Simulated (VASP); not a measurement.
# Rb2ScCuCl6 (Fm-3m) in VASP: single point with PBEsol

Aim: the single point of Rb2ScCuCl6 with PBEsol.

Program: VASP 6.6.1. These are calculated values, not measurements. Logs are shortened: lines on timing, memory, paths and dates and some standing lists are left out, and cuts for length are marked.

**1. The cell of the first run**

It takes space group Fm-3m (No. 225, cubic). Conventional cell: a = 10.163 Å, b = 10.163 Å, c = 10.163 Å, α = 90.00°, β = 90.00°, γ = 90.00°. Within 4.7 Å of Rb (site symmetry -43m) lie 12 Cl at 3.59 Å and 4 Sc at 4.40 Å and 4 Cu at 4.40 Å. Within 3.3 Å of Sc (site symmetry m-3m) lie 6 Cl at 2.51 Å. Within 3.4 Å of Cu (site symmetry m-3m) lie 6 Cl at 2.57 Å. Cl (site symmetry 4mm) has 1 Sc at 2.51 Å and 1 Cu at 2.57 Å within 3.3 Å.

**2. Single point, PBEsol**

The input, INCAR:

```
SYSTEM = Rb2ScCuCl6
  PREC = Accurate
  ENCUT = 520
  EDIFF = 1E-6
  ISMEAR = 0
  SIGMA = 0.01
  LREAL = .False.
  LASPH = .True.
  NELM = 80
  ALGO = Normal
  ISIF = 2
  LWAVE = .False.
  LCHARG = .False.
  GGA = PS
  NBANDS = 52
```

The input, KPOINTS:

```
Automatic mesh
0
Gamma
  3 3 3
  0 0 0
```

The input, POSCAR:

```
Rb2ScCuCl6
1.0
    0.0000000000      5.0815250000      5.0815250000
    5.0815250000      0.0000000000      5.0815250000
    5.0815250000      5.0815250000      0.0000000000
Rb Sc Cu Cl
2 1 1 6
Direct
    0.7500000000      0.7500000000      0.7500000000
    0.2500000000      0.2500000000      0.2500000000
    0.0000000000      0.0000000000      0.0000000000
    0.5000000000      0.5000000000      0.5000000000
    0.7526270000      0.2473730000      0.2473730000
    0.2473730000      0.2473730000      0.7526270000
    0.2473730000      0.7526270000      0.7526270000
    0.2473730000      0.7526270000      0.2473730000
    0.7526270000      0.2473730000      0.7526270000
    0.7526270000      0.7526270000      0.2473730000
```

Potentials or basis: VASP PAW PBE potentials, release 64 (Rb_sv, Sc_sv, Cu, Cl).

Run with:

```
$ cat potpaw_PBE.64/Rb_sv/POTCAR potpaw_PBE.64/Sc_sv/POTCAR potpaw_PBE.64/Cu/POTCAR potpaw_PBE.64/Cl/POTCAR > POTCAR
$ mpirun -np 1 vasp_std > vasp.out
```

OUTCAR:

```text
SYSTEM = Rb2ScCuCl6
   PREC = Accurate
   ENCUT = 520
   EDIFF = 1E-6
   ISMEAR = 0
   LREAL = .False.
   LASPH = .True.
   NELM = 80
   ISIF = 2
   GGA = PS

 ion  position               nearest neighbor table
   1  0.750  0.750  0.750-   7 3.59   9 3.59  10 3.59   5 3.59   8 3.59  10 3.59   5 3.59   6 3.59
                             9 3.59   6 3.59   7 3.59   8 3.59   3 4.40   3 4.40   3 4.40   3 4.40
   2  0.250  0.250  0.250-   5 3.59   9 3.59  10 3.59   7 3.59   8 3.59  10 3.59   6 3.59   7 3.59
                             9 3.59   5 3.59   6 3.59   8 3.59   3 4.40   3 4.40   3 4.40   3 4.40
   3  0.000  0.000  0.000-   5 2.51   6 2.51   7 2.51   8 2.51   9 2.51  10 2.51   1 4.40   1 4.40
                             1 4.40   2 4.40   1 4.40   2 4.40   2 4.40   2 4.40
   4  0.500  0.500  0.500-   5 2.57   6 2.57   7 2.57   8 2.57   9 2.57  10 2.57
   5  0.753  0.247  0.247-   3 2.51   4 2.57   2 3.59   1 3.59   1 3.59   2 3.59
   6  0.247  0.247  0.753-   3 2.51   4 2.57   2 3.59   1 3.59   1 3.59   2 3.59
   7  0.247  0.753  0.753-   3 2.51   4 2.57   1 3.59   1 3.59   2 3.59   2 3.59
   8  0.247  0.753  0.247-   3 2.51   4 2.57   2 3.59   1 3.59   1 3.59   2 3.59
   9  0.753  0.247  0.753-   3 2.51   4 2.57   1 3.59   1 3.59   2 3.59   2 3.59
  10  0.753  0.753  0.247-   3 2.51   4 2.57   1 3.59   1 3.59   2 3.59   2 3.59

  LATTYP: Found a face centered cubic cell.
 ALAT       =    10.1630500000

  Lattice vectors:

 A1 = (   0.0000000000,   5.0815250000,   5.0815250000)
 A2 = (   5.0815250000,   0.0000000000,   5.0815250000)
 A3 = (   5.0815250000,   5.0815250000,   0.0000000000)

Analysis of symmetry for initial positions (statically):
=====================================================================
 Subroutine PRICEL returns:
 Original cell was already a primitive cell.

 Routine SETGRP: Setting up the symmetry group for a
 face centered cubic supercell.

 Subroutine GETGRP returns: Found 48 space group operations
 (whereof 48 operations were pure point group operations)
 out of a pool of 48 trial point group operations.

The static configuration has the point symmetry O_h .

Analysis of symmetry for dynamics (positions and initial velocities):
=====================================================================
 Subroutine PRICEL returns:
 Original cell was already a primitive cell.

 Routine SETGRP: Setting up the symmetry group for a
 face centered cubic supercell.

 Subroutine GETGRP returns: Found 48 space group operations
 (whereof 48 operations were pure point group operations)
 out of a pool of 48 trial point group operations.

The dynamic configuration has the point symmetry O_h .

 Subroutine INISYM returns: Found 48 space group operations
 (whereof 48 operations are pure point group operations),
 and found     1 'primitive' translations

----------------------------------------------------------------------------------------

                                     Primitive cell

  volume of cell :     262.4292

  direct lattice vectors                    reciprocal lattice vectors
     0.000000000  5.081525000  5.081525000    -0.098395659  0.098395659  0.098395659
     5.081525000  0.000000000  5.081525000     0.098395659 -0.098395659  0.098395659
     5.081525000  5.081525000  0.000000000     0.098395659  0.098395659 -0.098395659

  length of vectors
     7.186361573  7.186361573  7.186361573     0.170426280  0.170426280  0.170426280

  position of ions in fractional coordinates (direct lattice)
     0.750000000  0.750000000  0.750000000
     0.250000000  0.250000000  0.250000000
     0.000000000  0.000000000  0.000000000
     0.500000000  0.500000000  0.500000000
     0.752627000  0.247373000  0.247373000
     0.247373000  0.247373000  0.752627000
     0.247373000  0.752627000  0.752627000
     0.247373000  0.752627000  0.247373000
     0.752627000  0.247373000  0.752627000
     0.752627000  0.752627000  0.247373000

  ion indices of the primitive-cell ions
   primitive index   ion index
                 1           1
                 2           2
                 3           3
                 4           4
                 5           5
                 6           6
                 7           7
                 8           8
                 9           9
                10          10

----------------------------------------------------------------------------------------

 KPOINTS: Automatic mesh

Automatic generation of k-mesh.
 Grid dimensions read from file:
 generate k-points for:    3    3    3

 Generating k-lattice:

  Cartesian coordinates                     Fractional coordinates (reciprocal lattice)
    -0.032798553  0.032798553  0.032798553     0.333333333  0.000000000  0.000000000
     0.032798553 -0.032798553  0.032798553     0.000000000  0.333333333  0.000000000
     0.032798553  0.032798553 -0.032798553     0.000000000  0.000000000  0.333333333

  Length of vectors
     0.056808760  0.056808760  0.056808760

  Shift w.r.t. Gamma in fractional coordinates (k-lattice)
     0.000000000  0.000000000  0.000000000

 Subroutine IBZKPT returns following result:
 ===========================================

 Found      4 irreducible k-points:

 Following reciprocal coordinates:
            Coordinates               Weight
  0.000000  0.000000  0.000000      1.000000
  0.333333  0.000000  0.000000      8.000000
  0.333333  0.333333  0.000000      6.000000
 -0.333333  0.333333  0.000000     12.000000
   k-points           NKPTS =      4   k-points in BZ     NKDIM =      4   number of bands    NBANDS=     52
   number of dos      NEDOS =    301   number of ions     NIONS =     10
   total plane-waves  NPLWV = 157464
   dimension x,y,z NGX =    54 NGY =   54 NGZ =   54
   dimension x,y,z NGXF=   108 NGYF=  108 NGZF=  108
   ions per type =               2   1   1   6
   NGX,Y,Z   is equivalent  to a cutoff of  12.49, 12.49, 12.49 a.u.
   NGXF,Y,Z  is equivalent  to a cutoff of  24.98, 24.98, 24.98 a.u.
 SYSTEM =  Rb2ScCuCl6
   PREC   = accura    normal or accurate (medium, high low for compatibility)
   ISTART =      0    job   : 0-new  1-cont  2-samecut
   ICHARG =      2    charge: 1-file 2-atom 10-const
   ISPIN  =      1    spin polarized calculation?
   LNONCOLLINEAR =      F non collinear calculations
   LSORBIT =      F    spin-orbit coupling
   LASPH  =      T    aspherical Exc in radial PAW
   ENCUT  =  520.0 eV  38.22 Ry    6.18 a.u.  13.36 13.36 13.36*2*pi/ulx,y,z
   NELM   =     80;   NELMIN=  2; NELMDL= -5     # of ELM steps
   EDIFF  = 0.1E-05   stopping-criterion for ELM
   LREAL  =      F    real-space projection
   EDIFFG = 0.1E-04   stopping-criterion for IOM
   NSW    =      0    number of steps for IOM
   IBRION =     -1    ionic relax: 0-MD 1-quasi-New 2-CG
   NFREE  =      0    steps in history (QN), initial steepest desc. (CG)
   ISIF   =      2    stress and relaxation
   ISYM   =      2    0-nonsym 1-usesym 2-fastsym
   POTIM  = 0.5000    time-step for ionic-motion
   TEBEG  =    0.0;   TEEND  =   0.0 temperature during run
   PSTRESS=    0.0 pullay stress
   NELECT =      82.0000    total number of electrons
   NUPDOWN=      -1.0000    fix difference up-down
   EMIN   =  10.00;   EMAX   =-10.00  energy-range for DOS
   EFERMI =   0.00;   METHOD = LEGACY
   ISMEAR =     0;   SIGMA  =   0.01  broadening in eV -4-tet -1-fermi 0-gaus
   EFERMI_NEDOS =   21; number of points for ismear=-14 and -15
   IALGO  =     38    algorithm
   IMIX   =      4    mixing-type and parameters
     AMIX     =   0.40;   BMIX     =  1.00
     AMIX_MAG =   1.60;   BMIX_MAG =  1.00
  volume/ion in A,a.u.               =      26.24       177.10
  Fermi-wavevector in a.u.,A,eV,Ry     =   1.110901  2.099299 16.790966  1.234101
  Thomas-Fermi vector in A             =   2.247458
   LORBIT       =      0    0 simple, 1 ext, 2 COOP (PROOUT), +10 PAW based schemes
   GGA     = PS    functional components
   LHFCALC =     F    Hartree Fock is set to
   AEXX    =    0.0000 exact exchange contribution
   IVDW    =     0    specifies the selected vdW correction
   LEPSILON=     F    determine dielectric tensor
   LRPA    =     F    only Hartree local field effects (RPA)
 non-spin polarized calculation
 Gauss-broadening in eV      SIGMA  =   0.01
  energy-cutoff  :      520.00
  volume of cell :      262.43
 maximum number of plane-waves:      7119
 NGX is ok and might be reduce to    54
   NGX = 27   NGY = 27   NGZ = 27

 number of electron      82.0000018 magnetization

 Free energy of the ion-electron system (eV)
  ---------------------------------------------------
  ext. energy  EPLUGINS =         0.00000000
  ---------------------------------------------------
  free energy    TOTEN  =       -42.13872900 eV

  energy without entropy =      -42.13872900  energy(sigma->0) =      -42.13872900

 E-fermi :   1.9128     XC(G=0):  -8.7038

 val. band max:        1.7335888377   @ k =   0.3333   0.0000   0.0000
 cond. band min:       3.6783521805   @ k =   0.0000   0.0000   0.0000
 fundamental gap:      1.9447633428
 Fermi energy:         1.9127688038

 k-point     1 :       0.0000    0.0000    0.0000
  band No.  band energies     occupation
      1     -48.2157      2.00000
      2     -26.9215      2.00000
      3     -26.9215      2.00000
      4     -26.9215      2.00000
      5     -24.3446      2.00000
      6     -24.3397      2.00000
[... 44 lines left out ...]
     51       6.8898      0.00000
     52       6.9176      0.00000

 k-point     2 :       0.3333    0.0000    0.0000
  band No.  band energies     occupation
      1     -48.2157      2.00000
      2     -26.9215      2.00000
      3     -26.9215      2.00000
      4     -26.9215      2.00000
      5     -24.3432      2.00000
      6     -24.3408      2.00000
[... 44 lines left out ...]
     51       7.3829      0.00000
     52       7.7961      0.00000

 k-point     3 :       0.3333    0.3333    0.0000
  band No.  band energies     occupation
      1     -48.2157      2.00000
      2     -26.9215      2.00000
      3     -26.9215      2.00000
      4     -26.9215      2.00000
      5     -24.3432      2.00000
      6     -24.3408      2.00000
[... 44 lines left out ...]
     51       7.8162      0.00000
     52       7.9659      0.00000

 k-point     4 :      -0.3333    0.3333    0.0000
  band No.  band energies     occupation
      1     -48.2157      2.00000
      2     -26.9215      2.00000
      3     -26.9215      2.00000
      4     -26.9215      2.00000
      5     -24.3420      2.00000
      6     -24.3419      2.00000
[... 44 lines left out ...]
     51       8.1633      0.00000
     52       8.3680      0.00000

------------------------ aborting loop because EDIFF is reached ----------------------------------------

  FORCE on cell =-STRESS in cart. coord.  units (eV):
  Direction    XX          YY          ZZ          XY          YZ          ZX
  --------------------------------------------------------------------------------------
  -------------------------------------------------------------------------------------
  Total       -3.6431092     -3.6431092     -3.6431092     -0.0000000     -0.0000000      0.0000000
  in kB      -22.2418332    -22.2418332    -22.2418332     -0.0000000     -0.0000000      0.0000000
  external PRESSURE =     -22.2418332 kB  Pullay stress =       0.0000000 kB

 VOLUME and BASIS-vectors are now :
 -----------------------------------------------------------------------------
  energy-cutoff  :      520.00
  volume of cell :      262.43
      direct lattice vectors                 reciprocal lattice vectors
     0.000000000  5.081525000  5.081525000    -0.098395659  0.098395659  0.098395659
     5.081525000  0.000000000  5.081525000     0.098395659 -0.098395659  0.098395659
     5.081525000  5.081525000  0.000000000     0.098395659  0.098395659 -0.098395659

 POSITION                                       TOTAL-FORCE (eV/Angst)
 -----------------------------------------------------------------------------------
      7.62229      7.62229      7.62229         0.000000      0.000000     -0.000000
      2.54076      2.54076      2.54076         0.000000      0.000000      0.000000
      0.00000      0.00000      0.00000         0.000000      0.000000      0.000000
      5.08153      5.08153      5.08153         0.000000      0.000000      0.000000
      2.51406      5.08153      5.08153         0.009701      0.000000      0.000000
      5.08153      5.08153      2.51406         0.000000      0.000000      0.009701
      7.64899      5.08153      5.08153        -0.009701      0.000000      0.000000
      5.08153      2.51406      5.08153         0.000000      0.009701      0.000000
      5.08153      7.64899      5.08153         0.000000     -0.009701      0.000000
      5.08153      5.08153      7.64899         0.000000      0.000000     -0.009701
 -----------------------------------------------------------------------------------
    total drift:                                0.000000      0.000000     -0.000000

  FREE ENERGIE OF THE ION-ELECTRON SYSTEM (eV)
  ---------------------------------------------------
  free  energy   TOTEN  =       -42.1387289968 eV

  energy  without entropy=      -42.1387289968  energy(sigma->0) =      -42.13872900
```

Wall time 2.5 min (1 thread of Intel Xeon Platinum 8375C at 2.90GHz (Ice Lake), shared host); peak memory 0.42 GiB.

What came out:

| Quantity | Value |
| --- | --- |
| Free energy | -42.1387 eV |
| Pressure | -2.2 GPa |
| Largest force | 0.010 eV/Å |
| Band gap on the k mesh | 1.94 eV (least direct gap 1.95 eV) |

Forces in eV/Å, atoms in the order of the input:
```
Rb   0.000  0.000  0.000
Rb   0.000  0.000  0.000
Sc   0.000  0.000  0.000
Cu   0.000  0.000  0.000
Cl   0.010  0.000  0.000
Cl   0.000  0.000  0.010
Cl  -0.010  0.000  0.000
Cl   0.000  0.010  0.000
Cl   0.000 -0.010  0.000
Cl   0.000  0.000 -0.010
```

Levels at points of the mesh, in eV from the valence-band top:
```
           k point  band 38  band 39  band 40  band 41  band 42  band 43  band 44  band 45
(0.00, 0.00, 0.00)    -0.61    -0.61    -0.19    -0.19     1.94     1.94     1.94     2.69
```

Caveat: the PAW data sets were made with another functional, which shifts forces and pressure a little; an odd mesh through Γ misses points on the zone boundary, where band edges can lie.
